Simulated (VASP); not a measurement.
**Dynamics of Al2Cu (Khatyrkite) at finite temperature**

Aim: follow Al2Cu (Khatyrkite) in time and read averages from the run. The start is a cell from a database of measured crystal structures.

Calculated with VASP 6.6.1; PBEsol; plane waves and PAW (Cu, Al).

Most raw output is cut from this account.

### Step 1. Set-up

It takes space group I4/mcm (No. 140, tetragonal). Conventional cell: a = 6.067 Å, b = 6.067 Å, c = 4.877 Å, α = 90.00°, β = 90.00°, γ = 90.00°. Cu has 2 Cu at 2.44 Å and 8 Al at 2.59 Å nearest. Nearest to Al lie 4 Cu at 2.59 Å and 1 Al at 2.71 Å. Farther neighbours are not listed.

### Step 2. Relax the host

First cell and atoms are relaxed at a raised cutoff, so that later runs start from this functional's own cell.

Contents of INCAR:

```
SYSTEM = Al2Cu
PREC = Accurate
ENCUT = 390
EDIFF = 1E-06
NELM = 120
ISMEAR = 1
SIGMA = 0.15
LREAL = .FALSE.
ALGO = Normal
GGA = PS
NBANDS = 23
LASPH = .TRUE.
LORBIT = 11
LWAVE = .FALSE.
LCHARG = .FALSE.
KPAR = 4
IBRION = 2
NSW = 40
ISIF = 3
EDIFFG = -0.02
POTIM = 0.4
```

Contents of POSCAR:

```
Al2Cu
1.0
   -3.0335000000      3.0335000000      2.4385000000
    3.0335000000     -3.0335000000      2.4385000000
    3.0335000000      3.0335000000     -2.4385000000
Cu Al
2 4
Direct
    0.2500000000      0.2500000000      0.0000000000
    0.7500000000      0.7500000000      0.0000000000
    0.3419000000      0.1581000000      0.5000000000
    0.8419000000      0.3419000000      0.1838000000
    0.6581000000      0.8419000000      0.5000000000
    0.1581000000      0.6581000000      0.8162000000
```

Contents of KPOINTS:

```
Automatic mesh
0
Gamma
6 6 6
0 0 0
```

PAW data sets: Cu and Al (PBE family, release 64).

Launch:

```console
$ mpirun -np 4 vasp_std
```

It took 71 s on 4 MPI ranks of AMD EPYC 7R43, shared host; peak memory 0.74 GiB; 4.7 min of CPU time.

The k-mesh is coarse for a metal. The PAW data sets were made with PBE, which is usual practice but a small mismatch for other functionals. The run keeps the 16 symmetry operations of its start, so it cannot find a distortion of lower symmetry.

Relaxation path:

| step | energy less that of the first step (eV) | largest force (eV/Å) | pressure (GPa) | volume (Å³) |
| --- | --- | --- | --- | --- |
| 1 | 0.0000 | 0.0878 | -3.53 | 89.76 |
| 2 | -0.0401 | 0.0661 | 0.39 | 86.37 |
| 3 | -0.0402 | 0.0675 | 0.23 | 86.52 |
| 4 | -0.0402 | 0.0680 | 0.12 | 86.59 |
| 5 | -0.0421 | 0.0597 | 0.09 | 86.66 |
| 6 | -0.0428 | 0.0492 | 0.00 | 86.75 |
| 7 | -0.0432 | 0.0211 | -0.11 | 86.77 |
| 8 | -0.0433 | 0.0015 | -0.11 | 86.79 |

| conventional cell, symmetrised | before | after | change |
| --- | --- | --- | --- |
| a (Å) | 6.067 | 5.968 | -1.6 % |
| b (Å) | 6.067 | 5.968 | -1.6 % |
| c (Å) | 4.877 | 4.873 | -0.1 % |
| volume (Å³/atom) | 14.96 | 14.47 | -3.3 % |

The atoms that moved most (Å, as changes of fractional coordinates times the final cell):

| atom | dx | dy | dz | length |
| --- | --- | --- | --- | --- |
| Al3 | 0.010 | -0.010 | 0.000 | 0.015 |
| Al5 | -0.010 | 0.010 | 0.000 | 0.015 |
| Al6 | 0.010 | 0.010 | 0.000 | 0.015 |
| Al4 | -0.010 | -0.010 | 0.000 | 0.015 |

Final coordinates:

```xyz
6
Lattice="-2.9842 2.9842 2.4366 2.9842 -2.9842 2.4366 2.9842 2.9842 -2.4366" Properties=species:S:1:pos:R:3 pbc="T T T"
Cu    0.0000    0.0000    1.2183
Cu    0.0000    0.0000    3.6549
Al    0.9539    2.0303    0.0000
Al   -0.9539    2.0303    2.4366
Al    2.0303    0.9539    2.4366
Al    3.9380    0.9539    0.0000
```

This step gave:

- electronic cycles: 61
- electrons: 34
- free energy (TOTEN): -26.08 eV
- energy at zero smearing: -26.08 eV
- Fermi energy: 8.080 eV
- metallic: yes

The run ended after 8 ionic steps, 0.043 eV below its first step, once forces and stress met EDIFFG = -0.02.

### Step 3. Molecular dynamics

System of this step: Al2Cu (Khatyrkite). It takes space group I4/mcm (No. 140, tetragonal). Conventional cell: a = 5.968 Å, b = 5.968 Å, c = 4.873 Å, α = 90.00°, β = 90.00°, γ = 90.00°. Nearest to Cu lie 2 Cu at 2.44 Å and 8 Al at 2.55 Å. Nearest to Al lie 4 Cu at 2.55 Å and 1 Al at 2.70 Å. Farther neighbours are not listed.

Few k-points, a looser threshold and, at fixed cell, a modest cutoff make many steps affordable, at some cost in the accuracy of forces and more in that of pressure. The electronic smearing is set to the highest ionic temperature of the stage, and to no less than 300 K.

Contents of INCAR:

```
SYSTEM = Al2Cu
PREC = Normal
ENCUT = 260
EDIFF = 1E-04
NELM = 120
ISMEAR = -1
SIGMA = 0.0431
LREAL = Auto
ALGO = VeryFast
GGA = PS
NBANDS = 92
LASPH = .TRUE.
LWAVE = .FALSE.
LCHARG = .FALSE.
NCORE = 4
IBRION = 0
NSW = 150
POTIM = 2
TEBEG = 500
TEEND = 500
ISYM = 0
ISIF = 2
NELMIN = 4
MAXMIX = 40
NBLOCK = 1
RANDOM_SEED = 38803 0 0
NWRITE = 1
MDALGO = 4
NHC_NCHAINS = 3
NHC_PERIOD = 40
```

Contents of POSCAR:

```
Al2Cu
1.0
    5.9683189126      0.0000000000      0.0000000000
    0.0000000000      5.9683189126      0.0000000000
    0.0000000000      0.0000000000      9.7463049160
Cu Al
8 16
Direct
    0.0000000000      0.0000000000      0.1250000000
    0.0000000000      0.0000000000      0.6250000000
    0.5000000000      0.5000000000      0.3750000000
    0.5000000000      0.5000000000      0.8750000000
    0.0000000000      0.0000000000      0.3750000000
    0.0000000000      0.0000000000      0.8750000000
    0.5000000000      0.5000000000      0.6250000000
    0.5000000000      0.5000000000      0.1250000000
    0.1598241570      0.3401758430      0.0000000000
    0.1598241570      0.3401758430      0.5000000000
    0.6598241570      0.8401758430      0.2500000000
    0.6598241570      0.8401758430      0.7500000000
    0.8401758430      0.3401758430      0.2500000000
    0.8401758430      0.3401758430      0.7500000000
    0.3401758430      0.8401758430      0.5000000000
    0.3401758430      0.8401758430      0.0000000000
    0.3401758430      0.1598241570      0.2500000000
    0.3401758430      0.1598241570      0.7500000000
    0.8401758430      0.6598241570      0.5000000000
    0.8401758430      0.6598241570      0.0000000000
    0.6598241570      0.1598241570      0.0000000000
    0.6598241570      0.1598241570      0.5000000000
    0.1598241570      0.6598241570      0.2500000000
    0.1598241570      0.6598241570      0.7500000000
```

Contents of KPOINTS:

```
Automatic mesh
0
Monkhorst-Pack
2 2 2
0 0 0
```

Launch:

```console
$ mpirun -np 4 vasp_std
```

It took 11 min on 4 MPI ranks; peak memory 0.44 GiB.

Rows from the run:

| time (fs) | T (K) | potential (meV/atom) |
| --- | --- | --- |
| 2.0 | 501 | 0.0 |
| 22.0 | 254 | 31.1 |
| 42.0 | 128 | 47.8 |
| 62.0 | 245 | 37.0 |
| 82.0 | 288 | 36.5 |
| 102.0 | 396 | 28.6 |
| 122.0 | 354 | 37.9 |
| 142.0 | 285 | 49.8 |
| 160.0 | 388 | 41.4 |
| 180.0 | 413 | 44.4 |
| 200.0 | 345 | 58.2 |
| 220.0 | 396 | 57.5 |
| 240.0 | 498 | 51.4 |
| 260.0 | 579 | 47.8 |
| 280.0 | 483 | 64.0 |
| 300.0 | 474 | 68.7 |

Mean square displacement at the end: Cu 0.037 Å², Al 0.032 Å².

Positions (Å) and forces (eV/Å) at 300.0 fs:

```xyz
24
Lattice="5.968 0.000 0.000 0.000 5.968 0.000 0.000 0.000 9.746" Properties=species:S:1:pos:R:3:forces:R:3 pbc="T T T"
Cu    0.120    5.846    1.334   -0.256    0.734   -0.629
Cu    5.908    0.044    6.203    0.394    0.175   -0.400
Cu    2.879    2.922    3.537    0.397   -0.137    1.110
Cu    2.852    2.812    8.461    0.634    0.703    0.335
Cu    5.800    0.016    3.705    1.089   -0.199   -0.867
Cu    5.952    0.105    8.722    0.826   -0.237   -1.345
Cu    3.083    3.174    6.104   -0.685   -0.729   -0.672
Cu    3.121    3.064    1.201   -0.191   -0.669   -0.580
Al    1.075    2.073    0.205   -0.364   -0.564   -0.308
Al    0.838    1.938    4.816    0.535    0.886    0.151
Al    3.972    4.966    2.442    0.425   -0.326   -0.396
Al    4.049    5.067    7.323   -0.590   -0.222    0.281
Al    5.121    2.089    2.362   -0.516   -0.466    0.088
Al    5.056    2.157    7.239   -0.198   -0.327    0.368
Al    1.758    4.927    4.780    0.835   -0.219    0.474
Al    2.083    5.029    9.624   -0.129   -0.261    0.194
Al    2.158    0.684    2.643   -0.820    1.087   -0.600
Al    2.041    0.909    7.177   -0.038    0.112    0.194
Al    4.912    4.070    4.806    0.102   -0.826    0.298
Al    4.991    3.936    9.653    0.191   -0.018    0.077
Al    3.998    0.877    9.658   -0.508    0.684    0.686
Al    4.010    0.946    4.758   -1.295    0.708    0.854
Al    1.015    3.897    2.330    0.042    0.055    0.255
Al    0.969    3.993    7.234    0.120    0.043    0.439
```

Numbers from this step:

| Item | Value |
| --- | --- |
| electronic cycles | 653 |
| electrons | 136 |
| mean temperature over the second half | 444.5 K |
| mean potential energy over the second half | -4.290 eV/atom |

The pair distribution g(r) has structure finer than the step of the table below, so its rows give means over 0.25 Å, whole bins alone (the curve runs from 0.0429 to 5.96 Å). Peaks (Å: height): Al-Al 3.129: 4.53, 4.843: 2.45, 5.700: 2.20; Al-Cu 2.529: 7.58, 4.243: 4.45, 5.529: 2.50; Cu-Cu 2.443: 4.22, 4.243: 2.64, 4.843: 4.49.

Second half of the stage. Table of pair distribution g(r) by r; means over each step:

| r (Å) | Al-Al | Al-Cu | Cu-Cu |
| --- | --- | --- | --- |
| 2.00 | 0 | 0 | 0 |
| 2.25 | 0.00157 | 0.543 | 1.40 |
| 2.50 | 0.299 | 5.82 | 3.08 |
| 2.75 | 1.74 | 2.13 | 0.163 |
| 3.00 | 3.26 | 0.0143 | 0 |
| 3.25 | 2.68 | 0 | 0 |
| 3.50 | 0.267 | 0 | 0 |
| 3.75 | 7.5e-4 | 0.0321 | 0 |
| 4.00 | 0 | 1.07 | 0.704 |
| 4.25 | 0.163 | 3.65 | 2.05 |
| 4.50 | 0.964 | 1.30 | 0.595 |
| 4.75 | 2.13 | 0.0298 | 2.73 |
| 5.00 | 1.43 | 0.0395 | 2.67 |
| 5.25 | 0.270 | 0.712 | 0.183 |
| 5.50 | 1.14 | 2.21 | 0 |
| 5.75 | 2.03 | 0.686 | 0.0324 |

From every step, with the plain mean of all displacements taken off; figures from the saved frames alone differ a little. Table of mean square displacement by time:

| time (fs) | Cu (Å²) | Al (Å²) |
| --- | --- | --- |
| 10 | 0.0014 | 0.0047 |
| 20 | 0.0051 | 0.0157 |
| 30 | 0.0098 | 0.0256 |
| 40 | 0.0142 | 0.0293 |
| 50 | 0.0175 | 0.0275 |
| 60 | 0.0191 | 0.0238 |
| 70 | 0.0187 | 0.0206 |
| 80 | 0.0163 | 0.018 |
| 90 | 0.0131 | 0.0159 |
| 100 | 0.0105 | 0.0149 |
| 110 | 0.0096 | 0.0161 |
| 120 | 0.0103 | 0.0196 |
| 130 | 0.0122 | 0.0233 |
| 140 | 0.0142 | 0.0246 |
| 150 | 0.0161 | 0.0235 |
| 160 | 0.0178 | 0.022 |
| 170 | 0.0196 | 0.0223 |
| 180 | 0.0215 | 0.0249 |
| 190 | 0.0233 | 0.0285 |
| 200 | 0.0241 | 0.0311 |
| 210 | 0.0231 | 0.032 |
| 220 | 0.0204 | 0.0317 |
| 230 | 0.0167 | 0.0309 |
| 240 | 0.0135 | 0.0298 |
| 250 | 0.0128 | 0.0282 |
| 260 | 0.0159 | 0.0271 |
| 270 | 0.0221 | 0.0272 |
| 280 | 0.0291 | 0.0286 |
| 290 | 0.035 | 0.0299 |

### Step 4. Results

```yaml
stage_1_nhc_500_to_500_k: mean temperature over the second half 444 K
```

In words: Over the second half of the last stage the temperature averages 444 K, against a target of 500 K at its end. The stage lasts 298 fs, and over its second half the mean square displacements average 0.021 Å² for Cu and 0.028 Å² for Al. In the last stage all atoms vibrate about fixed places. The run is short and the cell small, so averages carry sampling noise and a crystal can overheat past its melting point. Pair distances beyond half the cell's width count periodic images.

[Lines on the potential files, build, host, timing and source positions are cut from VASP's logs without a mark.]

[Logs are printed without paths, hosts, clocks, repeated set-up lines and the standing remarks that a program may print on its own settings, such as how far it seeks lower states.]

[Hosts, paths, dates, database ids (printed as entryN), source tags and the programs' standing remarks are cut or masked in the printed files.]

[Runs that stopped without an error message from VASP are left out.]
